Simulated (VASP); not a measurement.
# TlI: single point with PBEsol

TlI:

```
CELL_PARAMETERS angstrom
4.19800 0.00000 0.00000
0.00000 4.19800 0.00000
0.00000 0.00000 4.19800
ATOMIC_POSITIONS crystal
Tl 0.00000 0.00000 0.00000
I 0.50000 0.50000 0.50000
```

```yaml
Program: VASP 6.6.1
Task: single point
Functional: PBEsol
Potentials_or_basis: VASP PAW PBE potentials, release 64 (Tl_d, I)
Cutoff: 520 eV
k_mesh: 5 × 5 × 5
Occupations: fermi-dirac, width 0.05 eV
Spin: non-collinear spin, zero start, spin-orbit coupling
Starting_moments: "[[0.0, 0.0, 0.0], [0.0, 0.0, 0.0]] μB"
Dipole_correction: no
Further_INCAR_settings: ALGO = Fast; EDIFF = 1e-07; NBANDS = 32
```

- Pressure: -1.0 GPa
- Net moment: 0.00 μB per cell
- Valence electrons inside the program's atomic spheres: Tl 11.10; I 4.27

Moments on the atoms (μB; x, y, z):
```
Tl  0.00 0.00 0.00
I   0.00 0.00 0.00
```

Wall time 31 s on 1 thread of Intel(R) Xeon(R) Platinum 8559C (Emerald Rapids), with other jobs on the host, peak memory 0.32 GiB.

Caveat: the PAW data sets were made with another functional, which shifts forces and pressure a little.
